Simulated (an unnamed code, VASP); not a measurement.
# HfRu in two plane-wave programs, part 2 of 2

One calculation is typed for both programs; each brings its own data sets. How far apart do they land? The cell is taken from a series of runs on this material, whose earlier steps may have relaxed, scaled, displaced or heated it; both programs get it as it stands.

VASP 6.6.1 and the unnamed code.

So far: The structure; VASP: zone-centre phonons, PBEsol.

## 3. The unnamed code: zone-centre phonons, PBEsol

Level of this step: the unnamed code beside VASP: Kohn-Sham DFT, plane waves, PBEsol (unnamed code).

The unnamed code runs on its PAW soft_1 files.

The same cell, functional, mesh and smearing now go to the unnamed code, which takes its cutoff from its data sets.

File input.yaml:

```yaml
crystal:
  lattice:
    - [3.1761858577, 0.0, 0.0]
    - [0.0, 3.1761858577, 0.0]
    - [0.0, 0.0, 3.1761858577]
  atoms:
    - { symbol: Hf, position: [0.0, 0.0, 0.0] }
    - { symbol: Ru, position: [0.5, 0.5, 0.5] }
kpoints:
  mp_grid: { grid: [16, 16, 16] }
hamiltonian:
  xc: pbesol
  pseudopotentials: { kind: paw, paw: { folder: soft_1 }, xc_functional: pbe }
scf:
  occupations: { method: methfessel_paxton, width: 0.2 }
output:
  eigenvalues: true
phonons:
  method: dfpt
  qmesh: [4, 4, 4]
  temperatures: { t_max: 1000, t_step: 50 }
  qpath:
    path:
      - [[0.0, 0.0, 0.0], [0.0, 0.5, 0.0], [0.5, 0.5, 0.0], [0.0, 0.0, 0.0], [0.5, 0.5, 0.5], [0.0, 0.5, 0.0]]
      - [[0.5, 0.5, 0.5], [0.5, 0.5, 0.0]]
    npoints: 10
```

Command:

```console
$ dft run input.yaml --threads 4 --pin off --max-ram 10240MiB --backend cpu --events-out ev --progress --plain --runs-dir out
```

Numbers of over 12 decimals in the logs are rounded to 6 here.

The program printed:

```text
Engine: dft, aarch64-unknown-linux-gnu
Pseudopotentials: kind: paw
Pseudopotential: Hf, paw, valence charge 26, recommended cutoff 420 eV (normal), soft_1/Hf.paw
Pseudopotential: Ru, paw, valence charge 16, recommended cutoff 420 eV (normal), soft_1/Ru.paw
Functional definition: PBEsol
  exchange = pbesol_x
  correlation = pbesol_c
Crystal: 2 atoms, lattice volume = 32.042 Å³
Basis set: ecut = 420 eV, 619 PW (Γ), exchange–correlation on 48×48×48 points (8 copies of the dense FFT grid, shifted against one another)
Bands: 26, of which v1, the nominal top of the filled ones, is band 21 counted from 1 (20 counted from 0)
Symmetry: 48 space group operations
k-points: 165 of 4096
Non-local potential: Hf, projectors of the file, l = 0: 3, l = 1: 2, l = 2: 2, l = 3: 3
Non-local potential: Ru, projectors of the file, l = 0: 3, l = 1: 2, l = 2: 2, l = 3: 1
PAW form: soft (Blöchl's): semilocal exchange-correlation on the pseudo side does not see the compensation charge
PAW frozen core: Hf, regenerated for the run's functional, and the local potential with it (the file was generated under x = pbe(κ = 0.804, μ = 0.219515), c = pbe(β = 0.066725))
PAW frozen core: Ru, regenerated for the run's functional, and the local potential with it (the file was generated under x = pbe(κ = 0.804, μ = 0.219515), c = pbe(β = 0.066725))
PAW one-centre angular grid: Hf, 590 points (default); XC on 64 Gauss nodes
PAW one-centre angular grid: Ru, 590 points (default); XC on 64 Gauss nodes
Initial density: superposition of atomic densities (chi_scale 0.1, normalization cell, long waves kept (reshape's long-wave potential 0.00 eV rms))
Initial wavefunctions: pseudopotential atomic-orbital guess
Functional: x = pbesol(κ = 0.804, μ = 0.123457), c = pbesol(β = 0.046)
SCF iter   1: F=—  HF=-21423.897220 eV  |F-HF|=—  |Δ(HF+E_count)|=         —  Δρ=3.08e-1  dr2=5.27e1  ethr=3.10e-3  ⟨swp⟩=4.8  Hψ=16435  notcnv=0
preconditioner: auto → Kerker (q_TF=auto, 2.854 Å⁻¹)  [metal: Δε(μ)=0.007 eV  Ē_g=20.834 eV  σ=0.200 eV  W_gap=0.03  n_scr=18 (ndim 8)  ℏωp=40.4 eV  f_vac=0.000  D(μ)=1.11/eV (n_scr^D=6)]
SCF iter   2: F=—  HF=-21418.922860 eV  |F-HF|=—  |Δ(HF+E_count)|=    4.97e0  S|Δr|=    0.00e0  Δρ=1.67e-1  dr2=1.59e1  ethr=3.10e-3  ⟨swp⟩=2.0  Hψ=9467  notcnv=0  defer=93
SCF iter   3: F=—  HF=-21416.981014 eV  |F-HF|=—  |Δ(HF+E_count)|=    1.94e0  S|Δr|=    0.00e0  Δρ=2.62e-2  dr2=2.41e-1  ethr=3.10e-3  ⟨swp⟩=3.0  Hψ=9129  notcnv=0  defer=94
SCF iter   4: F=—  HF=-21416.870875 eV  |F-HF|=—  |Δ(HF+E_count)|=   1.10e-1  S|Δr|=    0.00e0  Δρ=1.63e-2  dr2=7.16e-2  ethr=5.73e-4  ⟨swp⟩=2.3  Hψ=9715  notcnv=0  defer=65
SCF iter   5: F=—  HF=-21416.849105 eV  |F-HF|=—  |Δ(HF+E_count)|=   2.18e-2  S|Δr|=    0.00e0  Δρ=6.79e-3  dr2=2.08e-2  ethr=1.70e-4  ⟨swp⟩=2.0  Hψ=7397  notcnv=0  defer=65
SCF iter   6: F=—  HF=-21416.846892 eV  |F-HF|=—  |Δ(HF+E_count)|=   2.21e-3  S|Δr|=    0.00e0  Δρ=1.62e-3  dr2=7.59e-4  ethr=4.96e-5  ⟨swp⟩=1.8  Hψ=4671  notcnv=0  defer=65
SCF iter   7: F=—  HF=-21416.846609 eV  |F-HF|=—  |Δ(HF+E_count)|=   2.83e-4  S|Δr|=    0.00e0  Δρ=1.84e-4  dr2=6.27e-6  ethr=1.81e-6  ⟨swp⟩=2.0  Hψ=6743  notcnv=0  defer=65
SCF iter   8: F=—  HF=-21416.846617 eV  |F-HF|=—  |Δ(HF+E_count)|=   8.26e-6  S|Δr|=    0.00e0  Δρ=8.03e-5  dr2=1.87e-6  ethr=1.49e-8  ⟨swp⟩=2.3  Hψ=6953  notcnv=0  defer=65
SCF iter   9: F=—  HF=-21416.846617 eV  |F-HF|=—  |Δ(HF+E_count)|=   3.66e-7  S|Δr|=    0.00e0  Δρ=2.20e-5  dr2=1.28e-7  ethr=4.45e-9  ⟨swp⟩=2.3  Hψ=7141  notcnv=0  defer=65
SCF iter  10: F=—  HF=-21416.846617 eV  |F-HF|=—  |Δ(HF+E_count)|=   1.09e-8  S|Δr|=    0.00e0  Δρ=3.97e-6  dr2=4.40e-9  ethr=3.05e-10  ⟨swp⟩=2.1  Hψ=7585  notcnv=0  defer=65
SCF iter  11: F=—  HF=-21416.846617 eV  |F-HF|=—  |Δ(HF+E_count)|=  2.91e-10  S|Δr|=    0.00e0  Δρ=3.11e-7  dr2=1.77e-11  ethr=1.05e-11  ⟨swp⟩=2.3  Hψ=6393  notcnv=0  defer=64
SCF iter  12: F=-21416.846617 eV  HF=-21416.846617 eV  |F-HF|=3.64e-12  |Δ(HF+E_count)|=  7.28e-12  S|Δr|=    0.00e0  Δρ=8.37e-8  dr2=2.96e-12  ethr=1.00e-12  ⟨swp⟩=9.1  Hψ=23691  notcnv=0
SCF 1 converged in 12 iterations: F = -21416.846617 eV  dr2 = 2.96e-12
  greatest PAW one-centre occupation: 1.000 electrons in one spin orbital (limit 2), on the Ru atom at site 1 (counted from 0), in its partial waves of l = 0
Initial density: read from a saved state, or passed on in memory by an earlier SCF of this step, an earlier step, the calling program or the single point that the run made first
iter 1 solved again at ethr=7.55e-9 eV; its pass at ethr=3.10e-3 eV (dr2=3.17e-6 eV) is discarded
SCF iter   1: F=—  HF=-21416.846618 eV  |F-HF|=—  |Δ(HF+E_count)|=         —  Δρ=1.91e-7  dr2=1.48e-11  ethr=7.55e-9  ⟨swp⟩=4.4  Hψ=33008  notcnv=0
eigensolver tolerance schedule: the retry pair's looser diagonalisation over-reported the residual by 214197.31 of it (diagonalisation noise at 1.09 of the residual, at the tolerance the schedule requests for it); recorded, not acted on — ethr = c·dr2/N_el stays at c = 1.0e-1
preconditioner: auto → Kerker (q_TF=auto, 2.854 Å⁻¹)  [metal: Δε(μ)=0.040 eV  Ē_g=15.025 eV  σ=0.200 eV  W_gap=0.17  n_scr=18 (ndim 8)  ℏωp=37.1 eV  f_vac=0.000  D(μ)=0.43/eV (n_scr^D=0)]
[...]
NSCF: frozen V_eff on 2592 k-points
DFPT response loops at q = (0, 0, 0.25) (fractional): mixed as the last ones told, above
NSCF: frozen V_eff on 1458 k-points
DFPT response loops at q = (0, 0, -0.5) (fractional): mixed as the last ones told, above
NSCF: frozen V_eff on 4608 k-points
DFPT response loops at q = (0, 0.25, 0.25) (fractional): mixed as the last ones told, above
NSCF: frozen V_eff on 2592 k-points
DFPT response loops at q = (0, 0.25, -0.5) (fractional): mixed as the last ones told, above
NSCF: frozen V_eff on 1458 k-points
DFPT response loops at q = (0, -0.5, -0.5) (fractional): mixed as the last ones told, above
NSCF: frozen V_eff on 4352 k-points
DFPT response loops at q = (0.25, 0.25, 0.25) (fractional): mixed as the last ones told, above
NSCF: frozen V_eff on 4608 k-points
DFPT response loops at q = (0.25, 0.25, -0.5) (fractional): mixed as the last ones told, above
NSCF: frozen V_eff on 2592 k-points
DFPT response loops at q = (0.25, -0.5, -0.5) (fractional): mixed as the last ones told, above
NSCF: frozen V_eff on 810 k-points
DFPT response loops at q = (-0.5, -0.5, -0.5) (fractional): mixed as the last ones told, above
SCF converged after 12 iterations
Stability not checked: this state was not tested for a lower state beside it, because cold or Methfessel-Paxton smearing, or corrected tetrahedra, fill the levels in a way that the test cannot read (fill_not_monotonic; see scf.lower_state_search)
Free energy (F): -21416.846617 eV
Harris-Foulkes:  -21416.846617 eV  (|F-HF|=3.64e-12)
Internal energy: -21416.846984 eV  (E = F + TS)
E sigma→0 (E₀):  -21416.846709 eV
Entropy (-TS):   0.000367 eV (0.183 meV/atom)
Fermi energy:    22.712229 eV
--- Per-component energies (eV) ---
  E_band       = 45.064498
  E_kinetic    = 874.621076
  E_local      = -7142.675844  (includes V_loc(G=0)·N_el)
  E_nonlocal   = 483.438436
  E_hartree    = 3327.986042
  E_xc         = -436.062280
  E_vxc        = -472.177393  (∫ρ·V_xc dr)
  E_paw        = -11018.941588  (= ΣΔE_a)
  E_vpaw       = -354.114577  (= ΣTr[D̂ρ^β])
  E_aug_tail   = 0.000720  (compensation charges beyond the density's cutoff)
  E_ewald      = -7506.717899
  E_core_change = 1.504353  (= ΣΔE_core)
  E_smearing   = 0.000367  (= −TS)
  E_closure    = 0.000000  (closes the sum)
  Σ components = -21416.846617   (vs F -21416.846617, Δ=0.00e0)
--- Band table (eV; the first three rows and the last of 165) ---
  k-point 0: bands = [... 17 lower, 17.3816, 20.9575, 20.9575, 20.9575, 24.8873, 24.8873, 28.7208, 28.7208, ... 1 higher]
  k-point 1: bands = [... 17 lower, 17.4521, 20.9478, 20.9478, 20.9833, 24.7790, 24.9243, 28.2907, 28.2907, ... 1 higher]
  k-point 2: bands = [... 17 lower, 17.6541, 20.9222, 20.9222, 21.0581, 24.4706, 25.0220, 27.4503, 27.4503, ... 1 higher]
  k-point 164: bands = [... 17 lower, 19.6180, 20.7450, 20.7450, 20.7450, 22.8190, 22.8190, 29.3504, 29.3504, ... 1 higher]
--- Phonons (Γ-DFPT): 2 representative perturbations + reference (Σ response iterations 6) ---
  ASR residual: 6.730e-5 → 0.000e0 eV/Å²; symmetrization residual: 3.744e-6 eV/Å²
  ASR residual per site (eV/Å²): 3.77e-6 6.73e-5
  Γ frequencies (cm⁻¹): 0.00 0.00 0.00 184.07 184.07 184.07
--- Phonons (arbitrary-q DFPT): 10 irreducible q on the 4×4×4 mesh ---
  q = [0.0000, 0.0000, 0.0000] (star 1, of the zone-centre solve; hermiticity 9.31e-7, symmetrization 1.66e-11): -0.00 -0.00 0.00 184.07 184.07 184.07
  q = [0.0000, 0.0000, 0.2500] (star 6, 4 solved perturbations in 4032 linear systems a pass and spin channel, the states on 1296 of 4096 k-point pairs; hermiticity 5.41e-7, symmetrization 2.68e-12): 64.78 64.78 132.51 178.03 178.03 213.24
  q = [0.0000, 0.0000, -0.5000] (star 3, 4 solved perturbations in 2268 linear systems a pass and spin channel, the states on 729 of 4096 k-point pairs; hermiticity 3.61e-14, symmetrization 9.60e-13): 96.06 96.06 174.34 174.34 215.39 216.98
  q = [0.0000, 0.2500, 0.2500] (star 12, 4 solved perturbations in 7056 linear systems a pass and spin channel, the states on 2304 of 4096 k-point pairs; hermiticity 3.95e-7, symmetrization 3.52e-13): 86.22 103.09 158.95 177.30 203.04 203.84
  q = [0.0000, 0.2500, -0.5000] (star 12, 6 solved perturbations on 1296 of 4096 k-point pairs; hermiticity 5.94e-7, symmetrization 5.81e-14): 103.89 127.79 173.17 176.07 207.96 217.56
  q = [0.0000, -0.5000, -0.5000] (star 3, 4 solved perturbations in 2268 linear systems a pass and spin channel, the states on 729 of 4096 k-point pairs; hermiticity 5.57e-7, symmetrization 1.18e-12): 109.51 151.65 151.65 171.71 223.58 223.58
  q = [0.2500, 0.2500, 0.2500] (star 8, 2 solved perturbations on 2176 of 4096 k-point pairs; hermiticity 4.11e-7, symmetrization 3.23e-12): 121.26 121.26 158.18 201.09 201.09 204.13
  q = [0.2500, 0.2500, -0.5000] (star 12, 4 solved perturbations in 7056 linear systems a pass and spin channel, the states on 2304 of 4096 k-point pairs; hermiticity 2.34e-7, symmetrization 1.38e-12): 132.78 136.89 168.41 197.74 205.46 216.16
  q = [0.2500, -0.5000, -0.5000] (star 6, 4 solved perturbations in 4032 linear systems a pass and spin channel, the states on 1296 of 4096 k-point pairs; hermiticity 5.70e-8, symmetrization 1.36e-12): 140.42 160.34 160.34 201.73 220.30 220.30
  q = [-0.5000, -0.5000, -0.5000] (star 1, 2 solved perturbations on 405 of 4096 k-point pairs; hermiticity 8.34e-14, symmetrization 1.30e-11): 168.69 168.69 168.69 222.16 222.16 222.16
  sum rule: each row above includes the acoustic sum rule's correction from the zone centre's row sums; it moved no ω² by more than (0.43 cm⁻¹)²
  mesh force constants: q→R imaginary residual 1.41e-18; ASR residual 6.730e-5 → 0.000e0 eV/Å²; symmetrization residual 7.105e-15 eV/Å²
  interpolated dispersion: 62 rows × 6 modes
  density of states and harmonic sums: on the 20×20×20 q-mesh, interpolated from the force constants of a 4×4×4 supercell (no non-analytic term)
  largest difference from the sums on the solved wave vectors: F 1.21e-2 eV, S 1.61e-5 and C_V 4.01e-6 eV/K
  zero-point energy: 0.061458 eV/cell   skipped modes (ω ≤ 0): 3   left out of the sums: 6.25e-5 of the cell's modes: C_V's classical limit lies that fraction below 3 k_B per atom; for a crystal, a wire or a layer, F and S can be off by more, and a phonons.interpolated_qmesh denser along its periods is the remedy for the sampling
```

Wall time 18 min (4 threads of Arm Neoverse V1, shared host); peak memory 4.7 GiB.

## 4. Differences

Known differences besides the potentials themselves: VASP's run holds the zone centre alone; the data sets hold 42 valence electrons in the unnamed code (on its PAW soft_1 files) and 24 in VASP; the cutoff is 420 eV in the unnamed code and 500 eV in VASP; the unnamed code makes its cores anew for this functional, VASP keeps those of its PBE data sets. Total energies have different zeros and are not compared.

Both answers:

| quantity | unnamed code | VASP | difference |
| --- | --- | --- | --- |
| optical mode 1 to 3 (cm⁻¹) | 184.1 | 182.2 | +1.05 % |

Modes are paired by rising frequency, not by their patterns, so a pair may set unlike modes beside each other; they are those without the splitting of longitudinal modes.

## 5. Outcome

| Quantity | Value |
| --- | --- |
| r.m.s. difference of the optical zone-centre modes, each program's sorted by frequency (zone-centre phonons, PBEsol) | 1.9 cm⁻¹ |
| difference in optical mode 1 to 3 (zone-centre phonons, PBEsol) | +1.0 % |

The r.m.s. difference of the optical zone-centre modes, each program's sorted by frequency is 1.9 cm⁻¹ (zone-centre phonons, PBEsol). The data sets hold unlike numbers of valence electrons (42 in the unnamed code and 24 in VASP), so part of the differences may come from the potentials. Among the rows given in per cent, the largest difference of the zone-centre phonons, PBEsol pair is in optical mode 1 to 3, +1.0 %. Such differences can come from data sets, numerical settings and the points named under the comparisons, not from the functional's error against experiment.

[Lines on the potential files, build, host, timing and source positions are cut from VASP's logs without a mark.]

[Logs are printed without paths, hosts, clocks, repeated set-up lines and the standing remarks that a program may print on its own settings, such as how far it seeks lower states.]

[Hosts, paths, dates, database ids (printed as entryN), source tags and the programs' standing remarks are cut or masked in the printed files.]

[VASP runs that did not converge can be left out without a line of their own.]
